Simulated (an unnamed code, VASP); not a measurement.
# Cross-check of SnPHO3 between VASP and the unnamed code, part 2 of 2

Wanted: the spread between two codes on one cell, functional and k mesh. The cell is taken from a series of runs on this material, whose earlier steps may have relaxed, scaled, displaced or heated it; both programs get it as it stands.

VASP 6.6.1 and the unnamed code.

So far: The starting structure; VASP: G0W0 gap, LDA.

### 3. The unnamed code: G0W0 gap, LDA

Level of this step: the unnamed code beside VASP: G0W0 on Kohn-Sham DFT, plane waves, LDA (unnamed code).

The unnamed code runs on its PAW soft_1 files.

The same cell, functional (in two slightly different forms) and mesh now go to the unnamed code, which takes its cutoff from its data sets.

input.yaml reads:

```yaml
crystal:
  lattice:
    - [3.53785, -6.1734, 0.0]
    - [3.53785, 6.1734, 0.0]
    - [-2.4064519505, 0.0, 4.0161146174]
  atoms:
    - { symbol: Sn, position: [0.0346348397, 0.7576168482, 0.9413116492] }
    - { symbol: Sn, position: [0.7576168482, 0.0346348397, 0.4413116492] }
    - { symbol: H, position: [0.4125363365, 0.3019608886, 0.896928282] }
    - { symbol: H, position: [0.3019608886, 0.4125363365, 0.396928282] }
    - { symbol: P, position: [0.6386177545, 0.3656956079, 0.108934328] }
    - { symbol: P, position: [0.3656956079, 0.6386177545, 0.608934328] }
    - { symbol: O, position: [0.762687513, 0.6070401173, 0.4190579079] }
    - { symbol: O, position: [0.6070401173, 0.762687513, 0.9190579079] }
    - { symbol: O, position: [0.5656347291, 0.1431609431, 0.173991049] }
    - { symbol: O, position: [0.1431609431, 0.5656347291, 0.673991049] }
    - { symbol: O, position: [0.7922713772, 0.3988630448, 0.916646784] }
    - { symbol: O, position: [0.3988630448, 0.7922713772, 0.416646784] }
kpoints:
  mp_grid: { grid: [2, 2, 4] }
hamiltonian:
  xc: lda
  pseudopotentials: { kind: paw, paw: { folder: soft_1 }, xc_functional: pbe }
scf:
  occupations: { method: fixed }
gw:
  n_empty_bands: 398
  ecut_chi: 100
  qp_bands: [v4, c4]
  qp_kpoints: band_edges
  screening: { model: contour_deformation }
```

Run with:

```
dft run input.yaml --threads 2 --pin off --max-ram 92160MiB --backend cuda --events-out ev --progress --plain --runs-dir out --devices 1 --max-vram 13GiB
```

Numbers of over 12 decimals in the logs are rounded to 6 here.

Log:

```text
GPUs: using 1 of 1 available (devices: 1).
Engine: dft, x86_64-unknown-linux-gnu
Pseudopotentials: kind: paw
Pseudopotential: Sn, paw, valence charge 14, recommended cutoff 420 eV (normal), soft_1/Sn.paw
Pseudopotential: H, paw, valence charge 1, recommended cutoff 420 eV (normal), soft_1/H.paw
Pseudopotential: P, paw, valence charge 5, recommended cutoff 420 eV (normal), soft_1/P.paw
Pseudopotential: O, paw, valence charge 6, recommended cutoff 420 eV (normal), soft_1/O.paw
Functional definition: SPW92
  exchange = slater_x
  correlation = pw_c
device memory: the entry about to start is reckoned to put 2.1 GiB on a device that reports 46.3 GiB free (of which the cap on the GPU budget leaves the run 13.0 GiB)
GPU FFT provider: cuFFT
GPU libraries: cuBLAS 13.8.2, cuFFT 12.4.0, cuSOLVER 12.3.4
Crystal: 12 atoms, lattice volume = 175.428 Å³
Basis set: ecut = 420 eV, 3423 PW (Γ)
Bands: 50, of which v1, the nominal top of the filled ones, is band 38 counted from 1 (37 counted from 0)
Symmetry: 2 space group operations
Space group: Cc (ITA 9), of the structure as read, at distance tolerance 5.6e-5 Å
k-points: 9 of 16 (time reversal used)
Non-local potential: Sn, projectors of the file, l = 0: 2, l = 1: 2, l = 2: 2, l = 3: 1
Non-local potential: H, projectors of the file, l = 0: 2, l = 1: 1
Non-local potential: P, projectors of the file, l = 0: 2, l = 1: 2, l = 2: 1
Non-local potential: O, projectors of the file, l = 0: 2, l = 1: 2, l = 2: 1
PAW form: soft (Blöchl's): semilocal exchange-correlation on the pseudo side does not see the compensation charge
PAW frozen core: Sn, regenerated for the run's functional, and the local potential with it (the file was generated under x = pbe(κ = 0.804, μ = 0.219515), c = pbe(β = 0.066725))
PAW frozen core: P, regenerated for the run's functional, and the local potential with it (the file was generated under x = pbe(κ = 0.804, μ = 0.219515), c = pbe(β = 0.066725))
PAW frozen core: O, regenerated for the run's functional, and the local potential with it (the file was generated under x = pbe(κ = 0.804, μ = 0.219515), c = pbe(β = 0.066725))
PAW one-centre angular grid: Sn, 590 points (default); XC on 64 Gauss nodes
PAW one-centre angular grid: H, 110 points (default); XC on 64 Gauss nodes
PAW one-centre angular grid: P, 110 points (default); XC on 64 Gauss nodes
PAW one-centre angular grid: O, 110 points (default); XC on 64 Gauss nodes
Initial density: superposition of atomic densities (chi_scale 0.1, normalization cell, long waves kept (reshape's long-wave potential 0.29 eV rms))
Initial wavefunctions: pseudopotential atomic-orbital guess
GPU buffer pool allocated for 73728 grid points (all kernels)
GPU transforms: local potential and band sums: pruned to the plane-wave sphere, on 48×48×32
Functional: x = slater, c = lda
SCF iter   1: F=—  HF=-16579.856546 eV  |F-HF|=—  |Δ(HF+E_count)|=         —  Δρ=7.10e-2  dr2=8.07e0  ethr=3.10e-3  ⟨swp⟩=5.0  Hψ=1763  notcnv=0  defer=78
preconditioner: auto → Resta (q_TF=auto, 2.373 Å⁻¹)  ε∞=2.9  [insulator: Δε(μ)=3.812 eV  Ē_g=17.740 eV  n_scr=42 (ndim 8)  ℏωp=24.4 eV  f_vac=0.044  ε∞_Penn≈2.9]
SCF iter   2: F=—  HF=-16577.567549 eV  |F-HF|=—  |Δ(HF+E_count)|=    2.29e0  Δρ=3.36e-2  dr2=1.51e0  ethr=3.10e-3  ⟨swp⟩=3.0  Hψ=943  notcnv=0  defer=86
SCF iter   3: F=—  HF=-16577.120200 eV  |F-HF|=—  |Δ(HF+E_count)|=   4.47e-1  Δρ=1.37e-2  dr2=2.95e-1  ethr=1.99e-3  ⟨swp⟩=3.9  Hψ=854  notcnv=0  defer=89
SCF iter   4: F=—  HF=-16577.044553 eV  |F-HF|=—  |Δ(HF+E_count)|=   7.56e-2  Δρ=3.35e-3  dr2=1.62e-2  ethr=3.88e-4  ⟨swp⟩=2.3  Hψ=698  notcnv=0  defer=90
SCF iter   5: F=—  HF=-16577.042535 eV  |F-HF|=—  |Δ(HF+E_count)|=   2.02e-3  Δρ=1.26e-3  dr2=2.52e-3  ethr=2.13e-5  ⟨swp⟩=3.1  Hψ=687  notcnv=0  defer=90
SCF iter   6: F=—  HF=-16577.042552 eV  |F-HF|=—  |Δ(HF+E_count)|=   1.69e-5  Δρ=6.98e-4  dr2=7.66e-4  ethr=3.32e-6  ⟨swp⟩=2.6  Hψ=661  notcnv=0  defer=90
SCF iter   7: F=—  HF=-16577.042525 eV  |F-HF|=—  |Δ(HF+E_count)|=   2.73e-5  Δρ=1.89e-4  dr2=6.82e-5  ethr=1.01e-6  ⟨swp⟩=2.1  Hψ=564  notcnv=0  defer=88
SCF iter   8: F=—  HF=-16577.042541 eV  |F-HF|=—  |Δ(HF+E_count)|=   1.64e-5  Δρ=4.61e-5  dr2=4.15e-6  ethr=8.97e-8  ⟨swp⟩=2.7  Hψ=665  notcnv=0  defer=81
SCF iter   9: F=—  HF=-16577.042543 eV  |F-HF|=—  |Δ(HF+E_count)|=   1.77e-6  Δρ=1.82e-5  dr2=5.05e-7  ethr=5.46e-9  ⟨swp⟩=2.2  Hψ=651  notcnv=0  defer=81
SCF iter  10: F=—  HF=-16577.042543 eV  |F-HF|=—  |Δ(HF+E_count)|=   4.11e-9  Δρ=1.10e-5  dr2=1.76e-7  ethr=1.32e-10  ⟨swp⟩=16.2  Hψ=2442  notcnv=0
SCF iter  11: F=-16577.042543 eV  HF=-16577.042543 eV  |F-HF|=8.53e-9  |Δ(HF+E_count)|=   2.26e-8  Δρ=3.14e-6  dr2=1.57e-8  ethr=1.32e-10  ⟨swp⟩=2.3  Hψ=832  notcnv=0
SCF 1 converged in 11 iterations: F = -16577.042543 eV  dr2 = 1.57e-8
  greatest PAW one-centre occupation: 0.994 electrons in one spin orbital (limit 2), on the Sn atom at site 1 (counted from 0), in its partial waves of l = 2
[...]
E_nonlocal   = 689.187391
  E_hartree    = 2593.082764
  E_xc         = -835.246880
  E_vxc        = -851.788981  (∫ρ·V_xc dr)
  E_paw        = -10419.153911  (= ΣΔE_a)
  E_vpaw       = -932.348283  (= ΣTr[D̂ρ^β])
  E_aug_tail   = 0.003271  (compensation charges beyond the density's cutoff)
  E_ewald      = -4028.393175
  E_core_change = 1.666014  (= ΣΔE_core)
  E_smearing   = -0.000000  (= −TS)
  E_closure    = -0.000000  (closes the sum)
  Σ components = -16577.042543   (vs F -16577.042543, Δ=0.00e0)
--- Band table (eV; the first three rows and the last of 9) ---
  k-point 0: bands = [... 34 lower, 2.4979, 2.5375, 3.3969, 4.1608, 7.8248, 9.0768, 9.1449, 9.3365, ... 8 higher]
  k-point 1: bands = [... 34 lower, 2.4325, 2.7876, 3.2018, 3.8841, 7.8256, 8.4791, 9.1120, 9.6917, ... 8 higher]
  k-point 2: bands = [... 34 lower, 2.8064, 2.8064, 3.3518, 3.3518, 7.6455, 7.6455, 9.5299, 9.5299, ... 8 higher]
  k-point 8: bands = [... 34 lower, 2.8367, 2.8367, 3.3948, 3.3948, 7.6981, 7.6981, 9.0403, 9.0403, ... 8 higher]
--- G₀W₀: contour deformation, 6 samples at zero and on the imaginary axis and 1 off it, 16 q-points, 398 empty bands' worth ---
  eigenvalues of the whole cell's RPA ε∞ on this k-mesh (on a slab, of 1 + 4πα/V) = 3.4096, 3.5380, 3.5851; static W/v taken at q = 0 is 0.284093
  gw.qp_kpoints: band_edges: 8 of 9 stored k-points solved, in 1 pass; an edge of the gap read off the rows below is read off those points alone
    valence top: of the k-points left out ik 7 came nearest to being solved in a further pass, in band 38 (counted from 1, as in the quasiparticle table): it holds the edge there only if its correction is more favourable than any solved in that band by at least 0.707 eV; those differ by 0.216 eV
    conduction bottom: of the k-points left out ik 7 came nearest to being solved in a further pass, in band 39 (counted from 1, as in the quasiparticle table): it holds the edge there only if its correction is more favourable than any solved in that band by at least 0.498 eV; those differ by 0.168 eV
    ik  band        ε_KS         Σx   Σc(E_QP)       V_xc       Z   E_QP_lin       E_QP  E_QP is
     0    35      2.4979   -24.0619     4.1648   -18.9691  0.7590     1.5558     1.5700  root
     0    36      2.5375   -25.4374     4.7060   -19.9258  0.7479     1.7206     1.7319  root
     0    37      3.3969   -21.8758     2.9761   -18.0550  0.7757     2.5425     2.5523  root
     0    38      4.1608   -20.5822     2.0092   -17.9422  0.7873     3.5258     3.5301  root
     0    39      7.8248    -7.7355    -3.6198   -12.4268  0.8184     8.9097     8.8963  root
     0    40      9.0768    -9.5802    -3.7345   -14.5788  0.8024    10.3630    10.3408  root
     0    41      9.1449    -7.0455    -3.9573   -12.1532  0.8126    10.3141    10.2953  root
     0    42      9.3365    -8.7314    -3.8511   -13.8392  0.8017    10.6170    10.5931  root
     1    35      2.4325   -24.3870     4.3140   -19.1790  0.7549     1.5248     1.5386  root
     1    36      2.7876   -24.9023     4.3839   -19.7387  0.7533     1.9979     2.0080  root
     1    37      3.2018   -21.7433     3.0172   -17.8995  0.7739     2.3656     2.3752  root
     1    38      3.8841   -20.6951     2.2130   -17.8015  0.7846     3.1980     3.2035  root
     1    39      7.8256    -8.1231    -3.6311   -12.8475  0.8159     8.9330     8.9188  root
     1    40      8.4791    -7.6773    -3.5778   -12.3271  0.8094     9.5663     9.5510  root
     1    41      9.1120    -8.6368    -3.8480   -13.7381  0.8070    10.3871    10.3652  root
     1    42      9.6917    -8.9290    -3.8516   -14.0735  0.8049    11.0088    10.9845  root
     2    35      2.8064   -24.7293     4.2104   -19.7403  0.7553     2.0179     2.0278  root
     2    36      2.8064   -24.7293     4.2104   -19.7403  0.7553     2.0179     2.0278  root
     2    37      3.3518   -21.3578     2.7347   -17.8722  0.7769     2.5934     2.6010  root
     2    38      3.3518   -21.3578     2.7347   -17.8722  0.7769     2.5934     2.6010  root
     2    39      7.6455    -7.7615    -3.4209   -12.1974  0.8164     8.6722     8.6605  root
     2    40      7.6455    -7.7615    -3.4209   -12.1974  0.8164     8.6722     8.6605  root
     2    41      9.5299    -8.6911    -3.8679   -13.8413  0.8054    10.8356    10.8121  root
     2    42      9.5299    -8.6911    -3.8679   -13.8413  0.8054    10.8356    10.8121  root
[...]
8    35      2.8367   -24.8032     4.3275   -19.6478  0.7551     1.9975     2.0088  root
     8    36      2.8367   -24.8032     4.3275   -19.6478  0.7551     1.9975     2.0088  root
     8    37      3.3948   -21.0260     2.5120   -17.7784  0.7795     2.6521     2.6591  root
     8    38      3.3948   -21.0260     2.5120   -17.7784  0.7795     2.6521     2.6591  root
     8    39      7.6981    -7.5977    -3.4074   -12.0029  0.8177     8.7072     8.6959  root
     8    40      7.6981    -7.5977    -3.4074   -12.0029  0.8177     8.7072     8.6959  root
     8    41      9.0403    -8.4052    -3.8242   -13.4561  0.8083    10.2879    10.2669  root
     8    42      9.0403    -8.4052    -3.8242   -13.4561  0.8083    10.2879    10.2669  root
```

Elapsed: 17 s, on 1 × NVIDIA H100 80GB HBM3 (shared by up to 6 runs) with 2 threads of AMD EPYC 7R13 (Zen 3), shared host; peak memory 1.5 GiB.

### 4. Differences

Known differences besides the potentials themselves: the two LDA forms differ slightly; fixed occupations in the unnamed code, narrow Gaussian smearing in VASP; the cutoff is 420 eV in the unnamed code and 440 eV in VASP; VASP's log shows a relativistic correction to its local exchange, the unnamed code's none; the unnamed code integrates over frequency by contour deformation, VASP on a grid of NOMEGA points; the unnamed code's G0W0 levels solve the quasiparticle equation, VASP's are linearised. Total energies have different zeros and are not compared.

The two programs side by side:

```
                   quantity  unnamed  VASP  difference
  G0W0 gap on the mesh (eV)    5.13  5.14       -0.01
Kohn-Sham gap under it (eV)    3.48  3.47       +0.02
```

### 5. Summary of results

| Property | Result |
| --- | --- |
| difference in G0W0 gap on the mesh (G0W0 gap, LDA) | -0.011 eV |

In words: The difference in G0W0 gap on the mesh is -0.011 eV (G0W0 gap, LDA). Such differences can come from data sets, numerical settings and the points named under the comparisons, not from the functional's error against experiment.

[Lines on the potential files, build, host, timing and source positions are cut from VASP's logs without a mark.]

[Logs are printed without paths, hosts, clocks, repeated set-up lines and the standing remarks that a program may print on its own settings, such as how far it seeks lower states.]

[Hosts, paths, dates, database ids (printed as entryN), source tags and the programs' standing remarks are cut or masked in the printed files.]

[VASP runs that did not converge can be left out without a line of their own.]
